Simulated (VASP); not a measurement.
Set up this calculation in VASP 6.6.1, as the native input.

| Quantity | Value |
| --- | --- |
| Task | single point |
| Functional | PBE |
| Potentials or basis | VASP PAW PBE potentials, release 64 (K_sv, Li_sv, S) |
| Cutoff | 520 eV |
| k mesh | 3 × 3 × 3 |
| Occupations | fermi-dirac, width 0.01 eV |
| Spin | no spin polarisation |
| Dipole correction | no |
| Further INCAR settings | LREAL = Auto; ALGO = Normal; EDIFF = 1e-06; NBANDS = 69 |

The structure of KLi15S8 (a cell with a defect) lies in POSCAR:

```
KLi15S8
1.0
    0.0000000000      5.6890000000      5.6890000000
    5.6890000000      0.0000000000      5.6890000000
    5.6890000000      5.6890000000      0.0000000000
K Li S
1 15 8
Direct
    0.1250000000      0.1250000000      0.1250000000
    0.1219908430      0.1219908430      0.6280091570
    0.1219908430      0.6280091570      0.1219908430
    0.1219908430      0.6280091570      0.6280091570
    0.6280091570      0.1219908430      0.1219908430
    0.6280091570      0.1219908430      0.6280091570
    0.6280091570      0.6280091570      0.1219908430
    0.6250000000      0.6250000000      0.6250000000
    0.3750000000      0.3750000000      0.3750000000
    0.3816340946      0.3816340946      0.8683659054
    0.3816340946      0.8683659054      0.3816340946
    0.3816340946      0.8683659054      0.8683659054
    0.8683659054      0.3816340946      0.3816340946
    0.8683659054      0.3816340946      0.8683659054
    0.8683659054      0.8683659054      0.3816340946
    0.8750000000      0.8750000000      0.8750000000
   -0.0107043613     -0.0107043613     -0.0107043613
   -0.0107043613     -0.0107043613      0.5321130838
   -0.0107043613      0.5321130838     -0.0107043613
    0.0008982856      0.4997005715      0.4997005715
    0.5321130838     -0.0107043613     -0.0107043613
    0.4997005715      0.0008982856      0.4997005715
    0.4997005715      0.4997005715      0.0008982856
    0.4997005715      0.4997005715      0.4997005715
```

These files were run (other wordings do the same):

INCAR

```
PREC = Accurate
ENCUT = 520
EDIFF = 1E-6
ISMEAR = -1
SIGMA = 0.01
LREAL = Auto
LASPH = T
NELM = 100
ALGO = Normal
ISIF = 2
LWAVE = F
LCHARG = T
GGA = PE
LELF = T
LVHAR = T
NBANDS = 69
```

KPOINTS

```
regular mesh
0
Gamma
  3 3 3
```

Potentials or basis: VASP PAW PBE potentials, release 64 (K_sv, Li_sv, S).

Launch:

```bash
$ cat potpaw_PBE.64/K_sv/POTCAR potpaw_PBE.64/Li_sv/POTCAR potpaw_PBE.64/S/POTCAR > POTCAR
$ mpirun -np 1 vasp_std > vasp.out
```

Results of the run:

| Item | Value |
| --- | --- |
| Largest force | 0.007 eV/Å |
| Band gap on the k mesh | 3.35 eV, direct |

It took 4.8 min on 1 thread of AMD EPYC 7R43 64-Core Processor (Zen 3) (shared host), peak memory 0.45 GiB.
